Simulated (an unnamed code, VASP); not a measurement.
# NaH in two plane-wave programs

Wanted: the spread between two codes on one cell, functional and k mesh. The cell is taken from a series of runs on this material, whose earlier steps may have relaxed, scaled, displaced or heated it; both programs get it as it stands.

Program: the unnamed code. Level of theory: plane waves, with VASP 6.6.1 beside it; PBE. Results are calculated unless marked as measured.

### Step 1. The starting structure

The structure is cubic, space group Fm-3m (No. 225). The conventional cell has a = 4.773 Å, b = 4.773 Å, c = 4.773 Å, α = 90.00°, β = 90.00°, γ = 90.00°. Nearest to Na lie 6 H at 2.39 Å. Nearest to H lie 6 Na at 2.39 Å. Farther neighbours are not listed.

### Step 2. VASP: dielectric response, PBE

The response to a field tests empty states and converges slowly with the mesh.

Lines of VASP's logs that name or quote its potential files are left out.

INCAR reads:

```
SYSTEM = NaH
PREC = Accurate
ENCUT = 400
EDIFF = 1E-08
NELM = 120
ISMEAR = 0
SIGMA = 0.01
LREAL = .FALSE.
ALGO = Normal
GGA = PE
NBANDS = 10
LORBIT = 11
LWAVE = .FALSE.
LCHARG = .FALSE.
ISIF = 2
LEPSILON = .TRUE.
LASPH = .TRUE.
GGA_COMPAT = .FALSE.
```

POSCAR reads:

```
NaH
1.0
    0.0000000000      2.3864216652      2.3864216652
    2.3864216652      0.0000000000      2.3864216652
    2.3864216652      2.3864216652      0.0000000000
Na H
1 1
Direct
    0.0000000000      0.0000000000      0.0000000000
    0.5000000000      0.5000000000      0.5000000000
```

KPOINTS reads:

```
Automatic mesh
0
Gamma
8 8 8
0 0 0
```

The projector-augmented-wave data sets are Na_pv and H (PBE family, release 64).

Command:

```console
> mpirun -np 1 vasp_std
```

Numbers of over 12 decimals in the logs are rounded to 6 here.

The program printed:

```text
[banner, memory and clock lines left out]
running    1 mpi-ranks, on    1 nodes
 distrk:  each k-point on    1 cores,    1 groups
 distr:  one band on    1 cores,    1 groups

 POSCAR found type information on POSCAR NaH
 POSCAR found :  2 types and       2 ions
 LDA part: xc-table for (Slater+PW92), standard interpolation
 POSCAR, INCAR and KPOINTS ok, starting setup
 FFT: planning ... GRIDC
 FFT: planning ... GRID_SOFT
 FFT: planning ... GRID
 WAVECAR not read
 entering main loop
       N       E                     dE             d eps       ncg     rms          rms(c)
DAV:   1     0.268101632115E+02    0.26810E+02   -0.42754E+03   582   0.698E+02
DAV:   2    -0.464850118883E+01   -0.31459E+02   -0.31056E+02   600   0.158E+02
DAV:   3    -0.550407559814E+01   -0.85557E+00   -0.85467E+00   676   0.290E+01
DAV:   4    -0.550925209491E+01   -0.51765E-02   -0.51761E-02   672   0.218E+00
DAV:   5    -0.550930084213E+01   -0.48747E-04   -0.48747E-04   654   0.218E-01    0.320E+00
DAV:   6    -0.517210136094E+01    0.33720E+00   -0.32483E-01   682   0.309E+00    0.150E+00
DAV:   7    -0.507814468095E+01    0.93957E-01   -0.32259E-01   626   0.238E+00    0.345E-01
DAV:   8    -0.508250624142E+01   -0.43616E-02   -0.98896E-03   618   0.107E+00    0.649E-02
DAV:   9    -0.508252181366E+01   -0.15572E-04   -0.10274E-03   672   0.373E-01    0.215E-02
DAV:  10    -0.508250689724E+01    0.14916E-04   -0.53268E-05   660   0.522E-02    0.407E-03
DAV:  11    -0.508250926638E+01   -0.23691E-05   -0.56922E-06   650   0.114E-02    0.339E-03
DAV:  12    -0.508250921852E+01    0.47868E-07   -0.33719E-07   662   0.333E-03    0.284E-04
DAV:  13    -0.508250926437E+01   -0.45851E-07   -0.10729E-08   646   0.676E-04    0.121E-04
DAV:  14    -0.508250929304E+01   -0.28677E-07   -0.38266E-10   334   0.911E-05    0.165E-05
DAV:  15    -0.508250929315E+01   -0.10766E-09   -0.67974E-11   320   0.433E-05
   1 F= -.50825093E+01 E0= -.50825093E+01  d E =-.707857E-66
 Linear response reoptimize wavefunctions to high precision
DAV:   1    -0.508250929262E+01    0.52728E-09   -0.44169E-12   348   0.167E-05
DAV:   2    -0.508250929268E+01   -0.60368E-10   -0.29599E-13   320   0.528E-06
 Linear response G [H, r] |phi>, progress :
  Direction:   1
       N       E                     dE             d eps       ncg     rms
RMM:   1    -0.185766405185E+02   -0.18577E+02   -0.22535E+02   819   0.120E+02
RMM:   2    -0.213341287378E+02   -0.27575E+01   -0.49230E+00  1114   0.207E+01
RMM:   3    -0.213650928621E+02   -0.30964E-01   -0.12829E-01  1100   0.292E+00
RMM:   4    -0.213656998363E+02   -0.60697E-03   -0.70232E-03  1089   0.515E-01
RMM:   5    -0.213657384023E+02   -0.38566E-04   -0.10094E-03  1132   0.155E-01
RMM:   6    -0.213657401596E+02   -0.17572E-05   -0.10798E-04  1087   0.316E-02
RMM:   7    -0.213657389822E+02    0.11774E-05   -0.24617E-05  1101   0.126E-02
RMM:   8    -0.213657394855E+02   -0.50335E-06   -0.14101E-05  1031   0.434E-03
RMM:   9    -0.213657392684E+02    0.21714E-06   -0.79865E-06   896   0.252E-03
RMM:  10    -0.213657386810E+02    0.58732E-06   -0.99804E-07   658   0.165E-03
RMM:  11    -0.213657389650E+02   -0.28395E-06   -0.33970E-06   581   0.125E-03
RMM:  12    -0.213657392755E+02   -0.31048E-06   -0.65108E-06   517   0.989E-04
RMM:  13    -0.213657387869E+02    0.48854E-06   -0.62779E-06   471   0.849E-04
RMM:  14    -0.213657388470E+02   -0.60043E-07   -0.71945E-06   452   0.793E-04
RMM:  15    -0.213657388442E+02    0.27431E-08   -0.66037E-06   417   0.766E-04
RMM:  16    -0.213657389171E+02   -0.72881E-07   -0.58042E-06   393   0.748E-04
RMM:  17    -0.213657396820E+02   -0.76487E-06   -0.12315E-05   381   0.714E-04
RMM:  18    -0.213657393056E+02    0.37639E-06   -0.79105E-06   374   0.699E-04
 Linear response G [H, r] |phi>, progress :
  Direction:   2
       N       E                     dE             d eps       ncg     rms
RMM:   1    -0.191186075337E+02   -0.19119E+02   -0.23790E+02   821   0.113E+02
RMM:   2    -0.212303833762E+02   -0.21118E+01   -0.45980E+00  1092   0.189E+01
RMM:   3    -0.212591899689E+02   -0.28807E-01   -0.13877E-01  1109   0.295E+00
RMM:   4    -0.212599651421E+02   -0.77517E-03   -0.82799E-03  1086   0.574E-01
RMM:   5    -0.212600188123E+02   -0.53670E-04   -0.10439E-03  1159   0.165E-01
RMM:   6    -0.212600206965E+02   -0.18842E-05   -0.98930E-05  1093   0.312E-02
RMM:   7    -0.212600198764E+02    0.82019E-06   -0.24972E-05  1130   0.120E-02
RMM:   8    -0.212600200793E+02   -0.20291E-06   -0.11690E-05  1056   0.398E-03
RMM:   9    -0.212600198908E+02    0.18841E-06   -0.58768E-06   919   0.217E-03
RMM:  10    -0.212600198970E+02   -0.61245E-08   -0.48624E-06   690   0.125E-03
RMM:  11    -0.212600198143E+02    0.82716E-07   -0.35892E-06   578   0.946E-04
RMM:  12    -0.212600200378E+02   -0.22356E-06   -0.58074E-06   481   0.772E-04
RMM:  13    -0.212600199135E+02    0.12436E-06   -0.56815E-06   408   0.698E-04
RMM:  14    -0.212600199405E+02   -0.27017E-07   -0.49774E-06   381   0.662E-04
RMM:  15    -0.212600197558E+02    0.18467E-06   -0.32332E-06   366   0.619E-04
RMM:  16    -0.212600196637E+02    0.92091E-07   -0.21735E-06   351   0.627E-04
RMM:  17    -0.212600199879E+02   -0.32415E-06   -0.55247E-06   342   0.613E-04
 Linear response G [H, r] |phi>, progress :
  Direction:   3
[...]
RMM:  16    -0.243879712682E+02   -0.75735E-06   -0.80737E-06   318   0.428E-04
RMM:  17    -0.243879705454E+02    0.72283E-06   -0.92127E-08   304   0.424E-04
RMM:  18    -0.243879712101E+02   -0.66475E-06   -0.66124E-06   292   0.412E-04
RMM:  19    -0.243879705278E+02    0.68236E-06    0.27378E-07   293   0.419E-04
 Linear response to external field (no local field effect), progress :
  Direction:   1
       N       E                     dE             d eps       ncg     rms          rms(c)
RMM:   1    -0.125298701476E+00   -0.12530E+00   -0.25467E-01   723   0.301E+00
RMM:   2    -0.128279333013E+00   -0.29806E-02   -0.34305E-03  1113   0.425E-01
RMM:   3    -0.128294145058E+00   -0.14812E-04   -0.73846E-05  1116   0.661E-02
RMM:   4    -0.128294746878E+00   -0.60182E-06   -0.19326E-06  1138   0.961E-03
RMM:   5    -0.128294770317E+00   -0.23439E-07   -0.90156E-08  1126   0.209E-03
RMM:   6    -0.128294770840E+00   -0.52301E-09   -0.20395E-09  1007   0.322E-04
 change of polarisation eV/A/(eV/A) component  1 :     0.257    -0.174    -0.148
 dielectric tensor                  component  1 :     2.708    -1.162    -0.982
 Linear response to external field (no local field effect), progress :
  Direction:   2
       N       E                     dE             d eps       ncg     rms          rms(c)
RMM:   1    -0.113436458709E+00   -0.11344E+00   -0.25474E-01   711   0.292E+00
RMM:   2    -0.116168106576E+00   -0.27316E-02   -0.33664E-03  1107   0.422E-01
RMM:   3    -0.116185566844E+00   -0.17460E-04   -0.88294E-05  1126   0.672E-02
RMM:   4    -0.116186184825E+00   -0.61798E-06   -0.19170E-06  1117   0.945E-03
RMM:   5    -0.116186207496E+00   -0.22671E-07   -0.11167E-07  1122   0.217E-03
RMM:   6    -0.116186208775E+00   -0.12793E-08   -0.21189E-09  1031   0.333E-04
 change of polarisation eV/A/(eV/A) component  2 :    -0.174     0.232     0.175
 dielectric tensor                  component  2 :    -1.162     2.547     1.166
 Linear response to external field (no local field effect), progress :
  Direction:   3
       N       E                     dE             d eps       ncg     rms          rms(c)
RMM:   1    -0.240450571205E+00   -0.24045E+00   -0.40220E-01   715   0.329E+00
RMM:   2    -0.244160097489E+00   -0.37095E-02   -0.29558E-03  1076   0.389E-01
RMM:   3    -0.244180724982E+00   -0.20627E-04   -0.79563E-05  1075   0.644E-02
RMM:   4    -0.244181202167E+00   -0.47718E-06   -0.18699E-06  1066   0.951E-03
RMM:   5    -0.244181217924E+00   -0.15757E-07   -0.67096E-08  1088   0.178E-03
RMM:   6    -0.244181218548E+00   -0.62428E-09   -0.22298E-09   948   0.298E-04
 change of polarisation eV/A/(eV/A) component  3 :    -0.148     0.175     0.488
 dielectric tensor                  component  3 :    -0.982     1.166     4.251
 Linear response to external field, progress :
  Direction:   1
       N       E                     dE             d eps       ncg     rms          rms(c)
RMM:   1    -0.159728567981E+00   -0.15973E+00   -0.30387E-01  1450   0.307E+00
RMM:   2    -0.162869212436E+00   -0.31406E-02   -0.32452E-03  2195   0.411E-01    0.507E-01
RMM:   3    -0.163639916547E+00   -0.77070E-03   -0.12835E-03  2114   0.193E-01    0.311E-01
RMM:   4    -0.183353773845E+00   -0.19714E-01   -0.36463E-03  2085   0.327E-01    0.315E-02
RMM:   5    -0.185615551856E+00   -0.22618E-02   -0.10212E-04  2159   0.647E-02    0.296E-03
RMM:   6    -0.185786947698E+00   -0.17140E-03   -0.30465E-06  2133   0.977E-03    0.103E-03
RMM:   7    -0.185729049048E+00    0.57899E-04   -0.85091E-08  2138   0.215E-03    0.406E-04
RMM:   8    -0.185760107496E+00   -0.31058E-04   -0.93444E-09  2291   0.733E-04    0.103E-04
RMM:   9    -0.185754660919E+00    0.54466E-05   -0.36896E-10  2123   0.188E-04    0.219E-05
RMM:  10    -0.185753981611E+00    0.67931E-06   -0.26269E-10  1463   0.496E-05    0.236E-06
 change of polarisation eV/A/(eV/A) component  1 :     0.319    -0.112    -0.068
 dielectric tensor                  component  1 :     3.124    -0.748    -0.454
 Linear response to external field, progress :
  Direction:   2
       N       E                     dE             d eps       ncg     rms          rms(c)
RMM:   1    -0.159728582400E+00   -0.15973E+00   -0.30387E-01  1450   0.307E+00
RMM:   2    -0.162869128335E+00   -0.31405E-02   -0.32515E-03  2204   0.412E-01    0.507E-01
RMM:   3    -0.163640693218E+00   -0.77156E-03   -0.12840E-03  2121   0.194E-01    0.311E-01
RMM:   4    -0.183353193033E+00   -0.19712E-01   -0.36472E-03  2100   0.327E-01    0.315E-02
RMM:   5    -0.185616588691E+00   -0.22634E-02   -0.10215E-04  2169   0.647E-02    0.296E-03
RMM:   6    -0.185787169947E+00   -0.17058E-03   -0.30314E-06  2142   0.974E-03    0.102E-03
RMM:   7    -0.185729070395E+00    0.58100E-04   -0.84768E-08  2154   0.214E-03    0.405E-04
RMM:   8    -0.185760189816E+00   -0.31119E-04   -0.93365E-09  2298   0.728E-04    0.103E-04
RMM:   9    -0.185754649723E+00    0.55401E-05   -0.49217E-10  2141   0.189E-04    0.214E-05
RMM:  10    -0.185753978967E+00    0.67076E-06   -0.13501E-10  1466   0.487E-05    0.222E-06
 change of polarisation eV/A/(eV/A) component  2 :    -0.075     0.319     0.021
 dielectric tensor                  component  2 :    -0.497     3.124     0.141
 Linear response to external field, progress :
  Direction:   3
       N       E                     dE             d eps       ncg     rms          rms(c)
RMM:   1    -0.159728583170E+00   -0.15973E+00   -0.30387E-01  1447   0.307E+00
RMM:   2    -0.162869111447E+00   -0.31405E-02   -0.32551E-03  2204   0.412E-01    0.507E-01
RMM:   3    -0.163640892420E+00   -0.77178E-03   -0.12842E-03  2122   0.194E-01    0.311E-01
RMM:   4    -0.183352686476E+00   -0.19712E-01   -0.36477E-03  2100   0.328E-01    0.315E-02
RMM:   5    -0.185617579551E+00   -0.22649E-02   -0.10227E-04  2169   0.647E-02    0.296E-03
RMM:   6    -0.185787152082E+00   -0.16957E-03   -0.30293E-06  2137   0.974E-03    0.102E-03
RMM:   7    -0.185729091380E+00    0.58061E-04   -0.84702E-08  2148   0.214E-03    0.405E-04
RMM:   8    -0.185760143407E+00   -0.31052E-04   -0.93233E-09  2303   0.729E-04    0.103E-04
RMM:   9    -0.185754637866E+00    0.55055E-05   -0.49760E-10  2133   0.190E-04    0.217E-05
RMM:  10    -0.185753967425E+00    0.67044E-06   -0.12746E-10  1488   0.487E-05    0.221E-06
 change of polarisation eV/A/(eV/A) component  3 :     0.004    -0.022     0.319
 dielectric tensor                  component  3 :     0.025    -0.149     3.124
 Born effective charges drift removed
```

OUTCAR, selected parts (step 2):

```text
ion  position               nearest neighbor table
   1  0.000  0.000  0.000-
   2  0.500  0.500  0.500-

  LATTYP: Found a face centered cubic cell.
 ALAT       =     4.7728433304

 Subroutine GETGRP returns: Found 48 space group operations
 (whereof 48 operations were pure point group operations)

The static configuration has the point symmetry O_h .

 Found     29 irreducible k-points:

   k-points           NKPTS =     29   k-points in BZ     NKDIM =     29   number of bands    NBANDS=     10

   dimension x,y,z NGX =    24 NGY =   24 NGZ =   24
   dimension x,y,z NGXF=    48 NGYF=   48 NGZF=   48

   ENCUT  =  400.0 eV  29.40 Ry    5.42 a.u.   5.50  5.50  5.50*2*pi/ulx,y,z

   NELECT =       8.0000    total number of electrons

 k-points in reciprocal lattice and weights: Automatic mesh
   0.00000000  0.00000000  0.00000000       0.002
   0.12500000  0.00000000  0.00000000       0.016
   0.25000000  0.00000000  0.00000000       0.016
   0.37500000  0.00000000  0.00000000       0.016
   0.50000000  0.00000000  0.00000000       0.008
   0.12500000  0.12500000  0.00000000       0.012
   0.25000000  0.12500000  0.00000000       0.047
   0.37500000  0.12500000  0.00000000       0.047
   0.50000000  0.12500000  0.00000000       0.047
[...]
-0.37500000  0.50000000  0.12500000       0.023
  -0.25000000  0.50000000  0.25000000       0.012

 average (electrostatic) potential at core
       1 -48.8700       2 -34.0900

  Total        0.0731610      0.0731610      0.0731610     -0.0000000     -0.0000000      0.0000000
  in kB        4.3123975      4.3123975      4.3123975     -0.0000000     -0.0000000      0.0000000
  external PRESSURE =       4.3123975 kB  Pullay stress =       0.0000000 kB

  energy-cutoff  :      400.00
  volume of cell :       27.18
      direct lattice vectors                 reciprocal lattice vectors
     0.000000000  2.386421665  2.386421665    -0.209518715  0.209518715  0.209518715
     2.386421665  0.000000000  2.386421665     0.209518715 -0.209518715  0.209518715
     2.386421665  2.386421665  0.000000000     0.209518715  0.209518715 -0.209518715

 POSITION                                       TOTAL-FORCE (eV/Angst)
 -----------------------------------------------------------------------------------
      0.00000      0.00000      0.00000        -0.000000     -0.000000     -0.000000
      2.38642      2.38642      2.38642         0.000000      0.000000      0.000000
 -----------------------------------------------------------------------------------
    total drift:                                0.000000     -0.000000     -0.000000

 MACROSCOPIC STATIC DIELECTRIC TENSOR (including local field effects in DFT)
 ------------------------------------------------------
           3.123680    -0.000000     0.000000
          -0.000000     3.123680     0.000000
          -0.000000     0.000000     3.123680
 ------------------------------------------------------

 PIEZOELECTRIC TENSOR (including local field effects)  for field in x, y, z        (C/m^2)
          XX          YY          ZZ          XY          YZ          ZX
  --------------------------------------------------------------------------------
  x     0.00000     0.00000     0.00000     0.00000     0.00000     0.00000
  y     0.00000     0.00000     0.00000     0.00000     0.00000     0.00000
  z     0.00000     0.00000     0.00000     0.00000     0.00000     0.00000

 BORN EFFECTIVE CHARGES (including local field effects) (in |e|, cummulative output)
 ---------------------------------------------------------------------------------
 ion    1
    1     0.95951    -0.00000     0.00000
    2     0.00000     0.95951    -0.00000
    3     0.00000    -0.00000     0.95951
 ion    2
    1    -0.95951     0.00000    -0.00000
    2    -0.00000    -0.95951     0.00000
    3    -0.00000     0.00000    -0.95951
```

[end of part 1 of 2]

[Lines on the potential files, build, host, timing and source positions are cut from VASP's logs without a mark.]

[Logs are printed without paths, hosts, clocks, repeated set-up lines and the standing remarks that a program may print on its own settings, such as how far it seeks lower states.]

[Hosts, paths, dates, database ids (printed as entryN), source tags and the programs' standing remarks are cut or masked in the printed files.]

[VASP runs that did not converge can be left out without a line of their own.]
